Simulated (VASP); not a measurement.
# HfSiSe (P4/nmm) in VASP: notebook

Runs on HfSiSe. Level: r2SCAN. Tasks: single point.

All numbers are computed with VASP 6.6.1; they aren't measurements. Logs are shortened: lines on timing, memory, paths and dates and some standing lists are left out, and cuts for length are marked.

## Step 1: The cell of the first run

The structure is tetragonal, space group P4/nmm (No. 129). The conventional cell has a = 3.556 Å, b = 3.556 Å, c = 8.150 Å, α = 90.00°, β = 90.00°, γ = 90.00°. Hf (site symmetry 4mm) has 5 Se at 2.72 to 2.90 Å and 4 Si at 2.76 Å and 4 Hf at 3.56 Å within 3.6 Å. Within 3.3 Å of Si (site symmetry -4m2) lie 4 Si at 2.51 Å and 4 Hf at 2.76 Å. Se (site symmetry 4mm) has 5 Hf at 2.72 to 2.90 Å and 8 Se at 3.14 to 3.56 Å and 4 Si at 3.61 Å within 3.7 Å.

## Step 2: Single point, r2SCAN

POSCAR

```
HfSiSe
1.0
    3.5558975746      0.0000000000      0.0000000000
    0.0000000000      3.5558975746      0.0000000000
    0.0000000000      0.0000000000      8.1501564245
Hf Si Se
2 2 2
Direct
    0.0000000000      0.5000000000      0.2590000000
    0.5000000000      0.0000000000      0.7410000000
    0.0000000000      0.0000000000      0.0000000000
    0.5000000000      0.5000000000      0.0000000000
    0.0000000000      0.5000000000      0.6150000000
    0.5000000000      0.0000000000      0.3850000000
```

INCAR.step1

```
ALGO = Normal
EDIFF = 1E-4
ENCUT = 520
GGA = PE
ISMEAR = 0
LASPH = T
LCHARG = F
LREAL = F
LWAVE = T
NBANDS = 29
NELM = 80
PREC = Accurate
SIGMA = 0.05
```

INCAR.step2

```
ALGO = Normal
EDIFF = 1E-6
ENCUT = 520
ISIF = 2
ISMEAR = 0
ISTART = 1
LASPH = T
LCHARG = F
LMIXTAU = T
LREAL = F
LWAVE = F
METAGGA = R2SCAN
NBANDS = 29
NELM = 80
PREC = Accurate
SIGMA = 0.05
```

KPOINTS

```
k-points
0
Gamma
  8 8 4
```

Potentials or basis: VASP PAW PBE potentials, release 64 (Hf_pv, Si, Se).

The run is started by

```sh
$ cat potpaw_PBE.64/Hf_pv/POTCAR potpaw_PBE.64/Si/POTCAR potpaw_PBE.64/Se/POTCAR > POTCAR
$ cp INCAR.step1 INCAR
$ mpirun -np 1 vasp_std > vasp.out
$ cp INCAR.step2 INCAR
$ mpirun -np 1 vasp_std > vasp.out
```

OUTCAR:

```text
EDIFF = 1E-6
   ENCUT = 520
   ISIF = 2
   ISMEAR = 0
   ISTART = 1
   LASPH = T
   LREAL = F
   METAGGA = R2SCAN
   NELM = 80
   PREC = Accurate

 ion  position               nearest neighbor table
   1  0.000  0.500  0.259-   6 2.72   6 2.72   6 2.72   6 2.72   4 2.76   4 2.76   3 2.76   3 2.76
                             5 2.90
   2  0.500  0.000  0.741-   5 2.72   5 2.72   5 2.72   5 2.72   4 2.76   3 2.76   3 2.76   4 2.76
                             6 2.90
   3  0.000  0.000  0.000-   4 2.51   4 2.51   4 2.51   4 2.51   2 2.76   2 2.76   1 2.76   1 2.76

   4  0.500  0.500  0.000-   3 2.51   3 2.51   3 2.51   3 2.51   2 2.76   1 2.76   1 2.76   2 2.76

   5  0.000  0.500  0.615-   2 2.72   2 2.72   2 2.72   2 2.72   1 2.90
   6  0.500  0.000  0.385-   1 2.72   1 2.72   1 2.72   1 2.72   2 2.90

  LATTYP: Found a simple tetragonal cell.
 ALAT       =     3.5558975746
 C/A-ratio  =     2.2920110193

  Lattice vectors:

 A1 = (   3.5558975746,   0.0000000000,   0.0000000000)
 A2 = (   0.0000000000,   3.5558975746,   0.0000000000)
 A3 = (   0.0000000000,   0.0000000000,   8.1501564245)

Analysis of symmetry for initial positions (statically):
=====================================================================
 Subroutine PRICEL returns:
 Original cell was already a primitive cell.

 Routine SETGRP: Setting up the symmetry group for a
 simple tetragonal supercell.

 Subroutine GETGRP returns: Found 16 space group operations
 (whereof  8 operations were pure point group operations)
 out of a pool of 16 trial point group operations.

The static configuration has the point symmetry D_2d.
 The point group associated with its full space group is D_4h.

Analysis of symmetry for dynamics (positions and initial velocities):
=====================================================================
 Subroutine PRICEL returns:
 Original cell was already a primitive cell.

 Routine SETGRP: Setting up the symmetry group for a
 simple tetragonal supercell.

 Subroutine GETGRP returns: Found 16 space group operations
 (whereof  8 operations were pure point group operations)
 out of a pool of 16 trial point group operations.

The dynamic configuration has the point symmetry D_2d.
 The point group associated with its full space group is D_4h.

 Subroutine INISYM returns: Found 16 space group operations
 (whereof  8 operations are pure point group operations),
 and found     1 'primitive' translations

----------------------------------------------------------------------------------------

                                     Primitive cell

  volume of cell :     103.0539

  direct lattice vectors                    reciprocal lattice vectors
     3.555897575  0.000000000  0.000000000     0.281222948  0.000000000  0.000000000
     0.000000000  3.555897575  0.000000000     0.000000000  0.281222948  0.000000000
     0.000000000  0.000000000  8.150156425     0.000000000  0.000000000  0.122697032

  length of vectors
     3.555897575  3.555897575  8.150156425     0.281222948  0.281222948  0.122697032

  position of ions in fractional coordinates (direct lattice)
     0.000000000  0.500000000  0.259000000
     0.500000000  0.000000000  0.741000000
     0.000000000  0.000000000  0.000000000
     0.500000000  0.500000000  0.000000000
     0.000000000  0.500000000  0.615000000
     0.500000000  0.000000000  0.385000000

  ion indices of the primitive-cell ions
   primitive index   ion index
                 1           1
                 2           2
                 3           3
                 4           4
                 5           5
                 6           6

----------------------------------------------------------------------------------------

 KPOINTS: k-points

Automatic generation of k-mesh.
 Grid dimensions read from file:
 generate k-points for:    8    8    4

 Generating k-lattice:

  Cartesian coordinates                     Fractional coordinates (reciprocal lattice)
     0.035152869  0.000000000  0.000000000     0.125000000  0.000000000  0.000000000
     0.000000000  0.035152869  0.000000000     0.000000000  0.125000000  0.000000000
     0.000000000  0.000000000  0.030674258     0.000000000  0.000000000  0.250000000

  Length of vectors
     0.035152869  0.035152869  0.030674258

  Shift w.r.t. Gamma in fractional coordinates (k-lattice)
     0.000000000  0.000000000  0.000000000

 Subroutine IBZKPT returns following result:
 ===========================================

 Found     45 irreducible k-points:

 Following reciprocal coordinates:
            Coordinates               Weight
  0.000000  0.000000  0.000000      1.000000
  0.125000  0.000000  0.000000      4.000000
  0.250000  0.000000  0.000000      4.000000
  0.375000  0.000000  0.000000      4.000000
  0.500000  0.000000  0.000000      2.000000
  0.125000  0.125000  0.000000      4.000000
[... 16 lines left out ...]
  0.375000  0.125000  0.250000     16.000000
  0.500000  0.125000  0.250000      8.000000
 [... further k-points ...]
   k-points           NKPTS =     45   k-points in BZ     NKDIM =     45   number of bands    NBANDS=     29
   number of dos      NEDOS =    301   number of ions     NIONS =      6
   total plane-waves  NPLWV =  50176
   dimension x,y,z NGX =    28 NGY =   28 NGZ =   64
   dimension x,y,z NGXF=    56 NGYF=   56 NGZF=  128
   ions per type =               2   2   2
   NGX,Y,Z   is equivalent  to a cutoff of  13.09, 13.09, 13.05 a.u.
   NGXF,Y,Z  is equivalent  to a cutoff of  26.18, 26.18, 26.11 a.u.
 SYSTEM =  unknown system
   PREC   = accura    normal or accurate (medium, high low for compatibility)
   ISTART =      1    job   : 0-new  1-cont  2-samecut
   ICHARG =      0    charge: 1-file 2-atom 10-const
   ISPIN  =      1    spin polarized calculation?
   LNONCOLLINEAR =      F non collinear calculations
   LSORBIT =      F    spin-orbit coupling
   LASPH  =      T    aspherical Exc in radial PAW
   ENCUT  =  520.0 eV  38.22 Ry    6.18 a.u.   6.61  6.61 15.15*2*pi/ulx,y,z
   NELM   =     80;   NELMIN=  2; NELMDL=  0     # of ELM steps
   EDIFF  = 0.1E-05   stopping-criterion for ELM
   LREAL  =      F    real-space projection
   EDIFFG = 0.1E-04   stopping-criterion for IOM
   NSW    =      0    number of steps for IOM
   IBRION =     -1    ionic relax: 0-MD 1-quasi-New 2-CG
   NFREE  =      0    steps in history (QN), initial steepest desc. (CG)
   ISIF   =      2    stress and relaxation
   ISYM   =      2    0-nonsym 1-usesym 2-fastsym
   POTIM  = 0.5000    time-step for ionic-motion
   TEBEG  =    0.0;   TEEND  =   0.0 temperature during run
   PSTRESS=    0.0 pullay stress
   NELECT =      40.0000    total number of electrons
   NUPDOWN=      -1.0000    fix difference up-down
   EMIN   =  10.00;   EMAX   =-10.00  energy-range for DOS
   EFERMI =   0.00;   METHOD = LEGACY
   ISMEAR =     0;   SIGMA  =   0.05  broadening in eV -4-tet -1-fermi 0-gaus
   EFERMI_NEDOS =   21; number of points for ismear=-14 and -15
   IALGO  =     38    algorithm
   IMIX   =      4    mixing-type and parameters
     AMIX     =   0.40;   BMIX     =  1.00
     AMIX_MAG =   1.60;   BMIX_MAG =  1.00
  volume/ion in A,a.u.               =      17.18       115.91
  Fermi-wavevector in a.u.,A,eV,Ry     =   1.194190  2.256691 19.403122  1.426089
  Thomas-Fermi vector in A             =   2.330186
   LORBIT       =      0    0 simple, 1 ext, 2 COOP (PROOUT), +10 PAW based schemes
   METAGGA = R2SCAN    functional components
   LHFCALC =     F    Hartree Fock is set to
   AEXX    =    0.0000 exact exchange contribution
   IVDW    =     0    specifies the selected vdW correction
   LEPSILON=     F    determine dielectric tensor
   LRPA    =     F    only Hartree local field effects (RPA)
 non-spin polarized calculation
 Gauss-broadening in eV      SIGMA  =   0.05
  energy-cutoff  :      520.00
  volume of cell :      103.05
 maximum number of plane-waves:      2816
 NGX is ok and might be reduce to    28
   NGX = 13   NGY = 13   NGZ = 31

 number of electron      40.0000003 magnetization

 Free energy of the ion-electron system (eV)
  ---------------------------------------------------
  ext. energy  EPLUGINS =         0.00000000
  ---------------------------------------------------
  free energy    TOTEN  =      -142.92959211 eV

  energy without entropy =     -142.92901609  energy(sigma->0) =     -142.92930410

 E-fermi :   7.9204     XC(G=0): -12.0427

 val. band max:        7.9021396981   @ k =   0.2500   0.0000   0.5000
 cond. band min:       7.9795591515   @ k =   0.1250   0.1250   0.5000
 fundamental gap:      0.0774194534
 Fermi energy:         7.9204391720

 k-point     1 :       0.0000    0.0000    0.0000
  band No.  band energies     occupation
      1     -24.6763      2.00000
      2     -24.6449      2.00000
      3     -24.5992      2.00000
      4     -24.5992      2.00000
      5     -24.5963      2.00000
      6     -24.5963      2.00000
[... 21 lines left out ...]
     28      12.1792      0.00000
     29      13.0919      0.00000

 k-point     2 :       0.1250    0.0000    0.0000
  band No.  band energies     occupation
      1     -24.6721      2.00000
      2     -24.6428      2.00000
      3     -24.6247      2.00000
      4     -24.6219      2.00000
      5     -24.5964      2.00000
      6     -24.5937      2.00000
[... 21 lines left out ...]
     28      11.8630      0.00000
     29      12.6165      0.00000

 k-point     3 :       0.2500    0.0000    0.0000
  band No.  band energies     occupation
      1     -24.6858      2.00000
      2     -24.6855      2.00000
      3     -24.6588      2.00000
      4     -24.6381      2.00000
      5     -24.5896      2.00000
      6     -24.5876      2.00000
[... 638 lines left out ...]
      5     -24.6062      2.00000
      6     -24.6053      2.00000
[... 21 lines left out ...]
     28      12.0725      0.00000
     29      12.4908      0.00000

 k-point    24 :       0.5000    0.1250    0.2500
  band No.  band energies     occupation
      1     -24.7658      2.00000
      2     -24.7658      2.00000
      3     -24.6345      2.00000
      4     -24.6345      2.00000
      5     -24.6028      2.00000
      6     -24.6028      2.00000
[... 21 lines left out ...]
     28      11.9172      0.00000
     29      12.8466      0.00000

 [... further k-points ...]

------------------------ aborting loop because EDIFF is reached ----------------------------------------

  FORCE on cell =-STRESS in cart. coord.  units (eV):
  Direction    XX          YY          ZZ          XY          YZ          ZX
  --------------------------------------------------------------------------------------
  -------------------------------------------------------------------------------------
  Total        3.9780868      3.9780868      3.7134269      0.0000000     -0.0000000      0.0000000
  in kB       61.8472512     61.8472512     57.7325888      0.0000000     -0.0000000      0.0000000
  external PRESSURE =      60.4756971 kB  Pullay stress =       0.0000000 kB

 VOLUME and BASIS-vectors are now :
 -----------------------------------------------------------------------------
  energy-cutoff  :      520.00
  volume of cell :      103.05
      direct lattice vectors                 reciprocal lattice vectors
     3.555897575  0.000000000  0.000000000     0.281222948  0.000000000  0.000000000
     0.000000000  3.555897575  0.000000000     0.000000000  0.281222948  0.000000000
     0.000000000  0.000000000  8.150156425     0.000000000  0.000000000  0.122697032

 POSITION                                       TOTAL-FORCE (eV/Angst)
 -----------------------------------------------------------------------------------
      0.00000      1.77795      2.11089         0.000000     -0.000000     -0.230835
      1.77795      0.00000      6.03927        -0.000000     -0.000000      0.230835
      0.00000      0.00000      0.00000        -0.000000     -0.000000      0.000000
      1.77795      1.77795      0.00000         0.000000      0.000000      0.000000
      0.00000      1.77795      5.01235         0.000000      0.000000      0.506264
      1.77795      0.00000      3.13781         0.000000     -0.000000     -0.506264
 -----------------------------------------------------------------------------------
    total drift:                                0.000000      0.000000     -0.000000

  FREE ENERGIE OF THE ION-ELECTRON SYSTEM (eV)
  ---------------------------------------------------
  free  energy   TOTEN  =      -142.9295921138 eV

  energy  without entropy=     -142.9290160898  energy(sigma->0) =     -142.92930410
```

Wall time 2.9 min (1 thread of Intel Xeon 6975P-C (Granite Rapids), shared host); peak memory 0.31 GiB.

What came out:

```
Free energy            : -142.9296 eV
Pressure               : 6.0 GPa
Largest force          : 0.506 eV/Å
Band gap on the k mesh : zero (bands 20 and 21 overlap by 0.63 eV)
```

Forces in eV/Å, atoms in the order of the input:
```
Hf   0.000  0.000 -0.231
Hf   0.000  0.000  0.231
Si   0.000  0.000  0.000
Si   0.000  0.000  0.000
Se   0.000  0.000  0.506
Se   0.000  0.000 -0.506
```

Stress tensor (GPa, compression positive):
```
6.18 0.00 0.00
0.00 6.18 0.00
0.00 0.00 5.77
```

Levels at points of the mesh, in eV from the Fermi level:
| k point | band 16 | band 17 | band 18 | band 19 | band 20 | band 21 | band 22 | band 23 | band 24 | band 25 |
| --- | --- | --- | --- | --- | --- | --- | --- | --- | --- | --- |
| (0.00, 0.00, 0.00) | -2.97 | -2.39 | -1.93 | -1.93 | -1.30 | -0.29 | 1.17 | 1.59 | 1.59 | 1.95 |
| (0.50, 0.00, 0.00) | -3.70 | -2.55 | -2.55 | -0.87 | -0.87 | 0.72 | 0.72 | 2.62 | 2.62 | 3.16 |
| (0.50, 0.50, 0.00) | -4.97 | -4.30 | -4.30 | -2.59 | -2.59 | 3.21 | 3.21 | 3.88 | 3.88 | 3.96 |
| (0.00, 0.00, 0.50) | -3.13 | -3.13 | -2.61 | -1.83 | -1.83 | 0.78 | 1.54 | 1.72 | 1.80 | 1.80 |
| (0.50, 0.00, 0.50) | -3.97 | -2.17 | -2.17 | -0.61 | -0.61 | 0.75 | 0.75 | 1.98 | 1.98 | 3.19 |
| (0.50, 0.50, 0.50) | -4.30 | -4.14 | -4.14 | -2.59 | -2.59 | 0.94 | 0.94 | 3.98 | 3.98 | 3.98 |

Caveat: the cell stands under pressure; the PAW data sets were made with another functional, which shifts forces and pressure a little; spin-orbit coupling is left out, which moves the levels of the heavy elements.

(Part 1 of 2 ends here.)

The gap in the log of VASP goes by the Fermi energy; the results here count the filled bands.